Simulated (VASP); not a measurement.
# Adsorption of H2Se on the (1 1 1) face of GaSb, part 6 of 7

Wanted: the adsorption energy and geometry of H2Se on the (1 1 1) face of GaSb. The molecule starts over a hollow site, tilted. The start is a cell from a database of measured crystal structures.

VASP 6.6.1, plane waves and PAW; the level of theory is named at each step.

So far. Step 4 (The free molecule): Energy at zero smearing: -10.08564 eV. Step 6 (Going on with the relaxation): The run ended after 65 ionic steps, 0.146 eV below its first step, once the forces on the free atoms met EDIFFG = -0.05.

The database entry behind the starting cell differs from later determinations by our own check (about 0.4 % long), so it need not match the best structure at ambient conditions.

## Step 7: Potential and states with the molecule

Level of this step: PBE; plane waves and PAW (Sb, Ga, Se, H) (VASP).

A static run like the clean slab's shows how the vacuum level shifts, by charge transfer, by any dipole of the adsorbate and by the slab's own rearrangement.

Input file INCAR:

```
SYSTEM = Ga8Sb8H2Se
PREC = Normal
ENCUT = 300
EDIFF = 1E-06
NELM = 120
ISMEAR = 0
SIGMA = 0.05
LREAL = Auto
ALGO = Fast
GGA = PE
NBANDS = 78
LORBIT = 11
LWAVE = .FALSE.
LCHARG = .TRUE.
NCORE = 4
IDIPOL = 3
LDIPOL = .TRUE.
DIPOL = 0.5 0.5 0.465
LVHAR = .TRUE.
LVACPOTAV = .TRUE.
NEDOS = 1500
```

Input file POSCAR:

```
Ga8Sb8H2Se
1.0
    8.6521585746      0.0000000000      0.0000000000
   -4.3260792873      7.4929891232      0.0000000000
    0.0000000000      0.0000000000     24.1114861836
Sb Ga Se H
8 8 1 2
Direct
    0.5000000000      0.0000000000      0.3392574000
    0.5000000000      0.5000000000      0.3392574000
    0.0000000000      0.0000000000      0.3392574000
    0.0000000000      0.5000000000      0.3392574000
    0.6786706768      0.8488758414      0.4900591952
    0.6985086667      0.3216572699      0.4966815524
    0.1761185579      0.8278167467      0.4920198756
    0.1536460475      0.3103664197      0.4949378151
    0.1666666700      0.8333333300      0.3758813200
    0.1666666700      0.3333333300      0.3758813200
    0.6666666700      0.8333333300      0.3758813200
    0.6666666700      0.3333333300      0.3758813200
    0.3424852392      0.6513541639      0.5168110960
    0.3558237090      0.1708535227      0.5162451819
    0.8335207843      0.6657206015      0.5222501231
    0.8412914470      0.1510654083      0.5575804942
    0.8985957341      0.7883083280      0.6297969235
    0.7137827372      0.7069655553      0.6526096176
    0.8850179556      0.9548093315      0.6107613351
```

Input file KPOINTS:

```
Automatic mesh
0
Gamma
2 2 1
0 0 0
```

The projector-augmented-wave data sets are Sb, Ga, Se and H (PBE family, release 64).

On the command line:

```console
> mpirun -np 4 vasp_std
```

Output:

```text
[... set-up lines as in an earlier step ...]
 entering main loop
       N       E                     dE             d eps       ncg     rms          rms(c)
DAV:   1     0.299426236861E+03    0.29943E+03   -0.14369E+04   624   0.406E+02
DAV:   2    -0.258354075917E+02   -0.32526E+03   -0.30859E+03   864   0.101E+02
DAV:   3    -0.639245482800E+02   -0.38089E+02   -0.37346E+02   784   0.352E+01
DAV:   4    -0.651459251845E+02   -0.12214E+01   -0.12188E+01   832   0.760E+00
DAV:   5    -0.651866309614E+02   -0.40706E-01   -0.40703E-01   840   0.154E+00    0.112E+01
RMM:   6    -0.645549169241E+02    0.63171E+00   -0.84063E-01   777   0.143E+00    0.674E+00
RMM:   7    -0.643959753224E+02    0.15894E+00   -0.62384E-01   718   0.122E+00    0.439E+00
RMM:   8    -0.636841557723E+02    0.71182E+00   -0.32177E-01   807   0.117E+00    0.841E-01
RMM:   9    -0.636621054754E+02    0.22050E-01   -0.42075E-02   877   0.472E-01    0.579E-01
RMM:  10    -0.636548904628E+02    0.72150E-02   -0.24944E-02   834   0.304E-01    0.206E-01
RMM:  11    -0.636547033203E+02    0.18714E-03   -0.45367E-03   860   0.153E-01    0.107E-01
RMM:  12    -0.636554757006E+02   -0.77238E-03   -0.20852E-03   835   0.949E-02    0.606E-02
RMM:  13    -0.636562743088E+02   -0.79861E-03   -0.71209E-04   844   0.545E-02    0.385E-02
RMM:  14    -0.636572531390E+02   -0.97883E-03   -0.38561E-04   859   0.374E-02    0.179E-02
RMM:  15    -0.636581674427E+02   -0.91430E-03   -0.16103E-04   881   0.248E-02    0.989E-03
RMM:  16    -0.636586189849E+02   -0.45154E-03   -0.53396E-05   904   0.144E-02    0.479E-03
RMM:  17    -0.636588164914E+02   -0.19751E-03   -0.17114E-05   853   0.709E-03    0.301E-03
RMM:  18    -0.636589077185E+02   -0.91227E-04   -0.67885E-06   813   0.413E-03    0.146E-03
RMM:  19    -0.636589488532E+02   -0.41135E-04   -0.28231E-06   784   0.256E-03    0.640E-04
RMM:  20    -0.636589559902E+02   -0.71369E-05   -0.12533E-06   759   0.158E-03    0.411E-04
RMM:  21    -0.636589636295E+02   -0.76393E-05   -0.46489E-07   741   0.103E-03    0.222E-04
RMM:  22    -0.636589671500E+02   -0.35206E-05   -0.95410E-08   647   0.602E-04    0.157E-04
RMM:  23    -0.636589713738E+02   -0.42238E-05   -0.10919E-07   666   0.592E-04    0.841E-05
RMM:  24    -0.636589726184E+02   -0.12446E-05   -0.26224E-08   595   0.430E-04    0.502E-05
RMM:  25    -0.636589730614E+02   -0.44295E-06   -0.13995E-08   556   0.402E-04
 [... a notice as in an earlier step ...]

   1 F= -.63658973E+02 E0= -.63652026E+02  d E =-.138938E-01
```

Elapsed: 35 s, on 4 MPI ranks of Intel Xeon 6975P-C (Granite Rapids), shared host; peak memory 0.96 GiB; 2.3 min of CPU time.

From OUTCAR (step 7):

```text
   k-points           NKPTS =      4   k-points in BZ     NKDIM =      4   number of bands    NBANDS=     78

   NELECT =      72.0000    total number of electrons

 dipolmoment           0.000000      0.000000     -0.529632 electrons x Angstroem

 E-fermi :  -1.8752

 k-point     1 :       0.0000    0.0000    0.0000
  band No.  band energies     occupation
    ...
     31      -2.6398      2.00000
     32      -2.4886      2.00000
     33      -2.3672      2.00000
     34      -2.3064      2.00000
     35      -1.8576      0.61845
     36      -1.7444      0.00022
     37      -1.7367      0.00009
     38      -1.1985      0.00000
     39      -0.8569      0.00000
     40      -0.7779      0.00000
    ...

  Total        2.4368503      1.8994480      0.8068011      0.7003230     -0.0781403     -0.4355888
  in kB        2.4976747      1.9468587      0.8269391      0.7178032     -0.0800907     -0.4464612
  external PRESSURE =       1.7571575 kB  Pullay stress =       0.0000000 kB

 POSITION                                       TOTAL-FORCE (eV/Angst)
 -----------------------------------------------------------------------------------
      4.32608      0.00000      8.18000        -0.026344      0.013013     -0.505716
      2.16304      3.74649      8.18000         0.071617     -0.033205     -0.343337
      0.00000      0.00000      8.18000         0.055990      0.014505     -0.500383
     -2.16304      3.74649      8.18000         0.063557      0.021317     -0.475739
      2.19966      6.36062     11.81606        -0.004155     -0.010918     -0.024497
      4.65209      2.41017     11.97573        -0.034640     -0.010963     -0.002320
     -2.05740      6.20282     11.86333        -0.015470      0.005450      0.022194
     -0.01330      2.32557     11.93369        -0.040504      0.007842      0.011195
     -2.16304      6.24416      9.06306         0.033831      0.018244      0.427199
      0.00000      2.49766      9.06306        -0.037639     -0.027618      0.497180
      2.16304      6.24416      9.06306        -0.081012      0.045906      0.378646
      4.32608      2.49766      9.06306         0.002085     -0.040305      0.579903
      0.14543      4.88059     12.46108         0.012671      0.013751     -0.030165
      2.33952      1.28020     12.44744         0.020015      0.005850     -0.005049
      4.33179      4.98824     12.59223        -0.012614      0.025001      0.004744
      6.62547      1.13193     13.44409         0.027949     -0.025524     -0.007316
      4.36451      5.90679     15.18534        -0.011421     -0.026217      0.013141
      3.11737      5.29729     15.73539         0.005907      0.027216     -0.030932
      3.52673      7.15438     14.72636        -0.029822     -0.023343     -0.008745
 -----------------------------------------------------------------------------------
    total drift:                               -0.008511     -0.039937     -0.072112

  FREE ENERGIE OF THE ION-ELECTRON SYSTEM (eV)
  ---------------------------------------------------
  free  energy   TOTEN  =       -63.6589730614 eV

  energy  without entropy=      -63.6450792285  energy(sigma->0) =      -63.65202614

 vacuum level on the upper side and lower side of the slab         1.826         3.304

[... 5 parts as in an earlier step ...]

[... 9 further parts left out ...]
```

Numbers from this step:

```yaml
electronic_cycles: 25
fermi_energy: -1.875 eV
dos_at_the_fermi_level: 11.49 states/eV/cell
dipole_moment: 0, 0, -0.5296 e·Å
vacuum_levels: 1.826, 3.304 eV
work_functions_of_the_upper_and_lower_face: 3.701, 5.179 eV
```

The density of states has structure finer than the step of the table below, so its rows give means over 0.5 eV, whole bins alone (the curve runs from -12.0 to 7.82 eV). Peaks (eV: height): total -9.33: 39.8, -8.54: 37.5, -0.64: 32.4, 5.02: 35.8; Sb s -10.13: 7.71, -9.33: 18.0, -8.54: 19.7; Sb p -2.39: 5.58, -1.20: 5.62, -0.64: 9.51, -0.24: 4.86; Ga s -9.33: 5.84, -6.30: 4.48, -5.98: 6.44, -5.42: 7.21; Ga p -2.39: 5.47, -0.64: 6.79, 4.94: 5.00, 5.82: 5.09.

Means over bins of 0.080 eV. Density of states against energy, zero at the Fermi level; means over each step; values in states/eV/cell:

```
energy (eV)   total     Sb s     Sb p    Ga s    Ga p     Se p      H s
      -11.5       0        0        0       0       0        0        0
      -11.0  0.0543   0.0210   9.6e-5  0.0122  3.5e-4   4.4e-5   2.6e-5
      -10.5    1.21    0.475  0.00302   0.263  0.0123  0.00111   6.8e-4
      -10.0    6.66     2.72   0.0371    1.29   0.138  0.00577  0.00348
       -9.5    10.7     4.91   0.0758    1.49   0.421  0.00699  0.00442
       -9.0    4.34     2.11   0.0226   0.450   0.213  0.00336  0.00193
       -8.5    8.99     4.74   0.0560   0.531   0.551  0.00235  0.00155
       -8.0       0        0        0       0       0        0        0
       -7.5       0        0        0       0       0        0        0
       -7.0    3.88   0.0632   0.0398   0.236  0.0437     1.04    0.870
       -6.5    3.68    0.131    0.215    1.30  0.0682    0.414    0.206
       -6.0    7.67    0.299    0.727    3.28   0.204    0.327    0.168
       -5.5    9.90    0.628    0.872    3.45   0.348    0.739    0.304
       -5.0    5.50    0.539    0.500    1.93   0.251    0.267   0.0644
       -4.5    2.28    0.222    0.225   0.687   0.139   0.0962   0.0139
       -4.0    4.87    0.727    0.544    1.47   0.331    0.140  0.00297
       -3.5    2.24    0.192    0.236   0.408   0.210    0.291  0.00104
       -3.0    6.58   0.0857     1.12   0.225    1.11    0.756  0.00490
       -2.5    13.5    0.134     2.99   0.413    2.76    0.105  0.00725
       -2.0    12.6   0.0950     3.02   0.208    2.58    0.239   0.0124
       -1.5    4.99   0.0154     1.43  0.0287    1.23   0.0129  0.00303
       -1.0    9.91    0.157     2.46   0.378    1.98   0.0765  0.00363
       -0.5    15.2    0.199     4.42   0.248    2.65   0.0913   0.0111
        0.0    8.81   0.0959     2.53   0.230    1.26   0.0854   0.0170
        0.5   0.877    0.106   0.0796   0.213  0.0824  0.00629  0.00111
        1.0    8.43    0.226     1.23   0.747    1.62   0.0489   0.0107
        1.5    9.01    0.298     1.05    1.04    1.06    0.240   0.0794
        2.0    11.3    0.381    0.965    1.00    1.37    0.324    0.220
        2.5    9.74    0.333    0.715   0.679    1.34    0.288    0.219
        3.0    7.18    0.195    0.568   0.383    1.34    0.117   0.0968
        3.5    6.94   0.0847    0.545   0.246    1.16    0.177    0.109
        4.0    18.3    0.266     1.85   0.711    2.60    0.116   0.0901
        4.5    17.0    0.319     1.45   0.457    2.20   0.0943   0.0572
        5.0    29.4    0.476     1.93   0.375    4.07   0.0905   0.0530
        5.5    24.6    0.327     1.60   0.231    3.62    0.125   0.0691
        6.0    15.8    0.211     1.20   0.136    2.44   0.0617   0.0257
        6.5    3.64   0.0316    0.162  0.0232   0.333  0.00962  0.00479
        7.0    1.42  0.00904    0.116  0.0127   0.142  0.00727  0.00276
        7.5       0        0        0       0       0        0        0
```

Zero at the Fermi level. Table of planar average of the electrostatic potential by height:

```
height (Å)  planar average of the electrostatic potential (eV)
         0                                                5.18
         1                                                5.18
         2                                                5.18
         3                                                5.18
         4                                                5.18
         5                                                5.17
         6                                                5.03
         7                                                3.27
         8                                               -10.5
         9                                               -3.35
        10                                                2.07
        11                                               0.249
        12                                               -12.9
        13                                               -1.88
        14                                                2.18
        15                                                1.25
        16                                                2.73
        17                                                3.65
        18                                                3.70
        19                                                3.70
        20                                                3.70
        21                                                3.70
        22                                                3.70
        23                                                3.92
        24                                                5.18
```

Density of states in the PAW spheres, an atom over height of the layer and energy from the Fermi level.

Ten even steps from '_' (0.00 states/eV) to '@' (1.15 states/eV), each cell a mean:
```
________________________
==::::........__==______
**----::::::::::::______
==--......::::..::______
----========----++______
____..::........________
..--======::::::::__::__
==**::::--......--__..__
....----::------..______
____....::....==____%%__
______________....__::__
..--........::..::__..__
________________________
__........--::..::__::__
__..........::::--__::__
..++......::::::::..##..
..==......==++..--__==..
____......++==##--..++..
______________::__..--..
________________..--@@==
________________________
________________________
```
Columns: height of the layer (Å) from 8.2 to 15.7 (not evenly spaced); rows upwards: energy from the Fermi level (eV) from -7.9 to 0.5.

Force by atom:

```
atom  x (eV/Å)  y (eV/Å)  z (eV/Å)   size
 Sb1    -0.026     0.013    -0.506  0.507
 Sb2     0.072    -0.033    -0.343  0.352
 Sb3     0.056     0.015    -0.500  0.504
 Sb4     0.064     0.021    -0.476  0.480
 Sb5    -0.004    -0.011    -0.024  0.027
 Sb6    -0.035    -0.011    -0.002  0.036
 Sb7    -0.015     0.005     0.022  0.028
 Sb8    -0.041     0.008     0.011  0.043
 Ga9     0.034     0.018     0.427  0.429
Ga10    -0.038    -0.028     0.497  0.499
Ga11    -0.081     0.046     0.379  0.390
Ga12     0.002    -0.040     0.580  0.581
Ga13     0.013     0.014    -0.030  0.035
Ga14     0.020     0.006    -0.005  0.021
Ga15    -0.013     0.025     0.005  0.028
Ga16     0.028    -0.026    -0.007  0.039
Se17    -0.011    -0.026     0.013  0.031
 H18     0.006     0.027    -0.031  0.042
 H19    -0.030    -0.023    -0.009  0.039
```

Valence density in the ca plane at fractional y = 0.310, with atoms of Sb and Ga within 0.2 Å of it. It is the smooth field of the valence electrons, not physical close to the nuclei.

Ten even steps from '0' (-0.24 e/Å³) to '9' (0.39 e/Å³), each cell a mean:
```
33333344455665544444555665554443333333333333
33333344455655444444455556554443333333333333
33333344455655544444556666554443333333333333
33333344455665544455678766544443333333333333
33333344445666655567999986544433333333333333
33333334445677766679867986544433333333333333
33333334445666676789602886544333333333333333
33333334445664567789724886444333333333333333
33333334445765576679988975444333333333333333
33333334445677766567899875444333333333333333
33333344445677655455678765444333333333333333
33333344455666554444567765444333333333333333
33333344455665544444566665443333333333333333
33333344455655444444566665443333333333333333
33333344455665544445567665443333333333333333
33333344445666554455678765443333333333333333
33333334445677665567899865443333333333333333
33333334445677766679988975444333333333333333
33333334445665577789614886444333333333333333
33333334445764567799503886444333333333333333
33333334445776676689867986544433333333333333
33333334445677765568999976544433333333333333
33333344445666654456677766544443333333333333
```
Columns run along c (16.0 Å, from fractional 0.17 to 0.84 of the cell), rows up along a (8.7 Å). Atoms in or near the plane, at fractional coordinates: Sb at (0.50, 0.70), Sb at (0.49, 0.15), Ga at (0.38, 0.17), Ga at (0.38, 0.67).

Electrostatic potential energy in the ca plane at fractional y = 0.310, with atoms of Sb and Ga within 0.2 Å of it. With pseudopotentials it is smooth inside the atoms' cores, unlike the true potential.

Values in eV, 12 rows by 16 columns, each cell a mean:
```
  1  -1   1   2   1   0  -2   0   2   2   2   2   2   2   2   2
  1  -1   1   2   0  -2  -2   0   2   2   2   2   2   2   2   2
  2  -2  -7   0 -15 -29  -3   1   2   2   2   2   2   2   2   2
  2 -10  -7  -7 -30 -42 -10   2   2   2   2   2   2   2   2   2
  2 -10  -7  -7 -18 -33  -4   2   2   2   2   2   2   2   2   2
  2  -2  -7   0  -1  -4   0   2   2   2   2   2   2   2   2   2
  1  -1   1   2   0  -6  -2   1   2   2   2   2   2   2   2   2
  1  -1   1   2   0  -4  -1   2   2   2   2   2   2   2   2   2
  2  -2  -7   0  -6 -13  -1   2   2   2   2   2   2   2   2   2
  2 -10  -7  -7 -29 -41  -7   2   2   2   2   2   2   2   2   2
  2 -10  -7  -7 -29 -41  -7   2   2   2   2   2   2   2   2   2
  2  -2  -7   0  -7 -14  -1   1   2   2   2   2   2   2   2   2
```
Columns run along c (16.0 Å, from fractional 0.29 to 0.95 of the cell; values clipped at the 3rd and 97th percentile), rows up along a (8.7 Å). Atoms in or near the plane, at fractional coordinates: Sb at (0.50, 0.70), Sb at (0.49, 0.15), Ga at (0.38, 0.17), Ga at (0.38, 0.67).

The map of layer states is cut here 0.5 eV above the Fermi level, so it leaves out the states above that.

At the end the adsorbate's closest contact with the slab is H-Ga at 2.31 Å, 1.92 Å to the side of the slab's atom, and its lowest atom lies 1.28 Å above the highest atom of the slab.

The vacuum level lies 3.70 eV above the Fermi level at the upper face; the two faces differ by 1.48 eV, the step that the slab's dipole of -0.530 e·Å makes.

VASP counts the dipole in electrons times Å, so a positive number points the physical dipole along −c.

The program found no field-free point at its default tolerance, but its printed level agrees with the flat part of the planar average.

On this mesh the fine structure of the density of states is sampling noise, and high empty states may be cut by the number of bands.

## Step 8: Derived quantities

This step: slab, PBE; plane waves and PAW (VASP 6.6.1).

This step runs nothing: it gathers the runs above.

Numbers from this step:

```yaml
adsorption_energy: -0.4345 eV
shortest_molecule_surface_distance: 2.305 Å
nearest_pair: H-Ga
change_of_the_upper_vacuum_level_against_the_lower: 0.04600 eV
```

Adsorption energy = -63.652 eV (slab with the molecule) less -53.132 eV (clean slab) less -10.086 eV (free molecule), all at zero smearing; the cell's area is 64.8 Å².

[end of part 6 of 7]

[Lines on the potential files, build, host, timing and source positions are cut from VASP's logs without a mark.]

[Logs are printed without paths, hosts, clocks, repeated set-up lines and the standing remarks that a program may print on its own settings, such as how far it seeks lower states.]

[Hosts, paths, dates, database ids (printed as entryN), source tags and the programs' standing remarks are cut or masked in the printed files.]

[Runs that stopped without an error message from VASP are left out.]

[In band tables of VASP the shares of atoms and orbitals are scaled to a sum of 1 inside the atoms' spheres.]
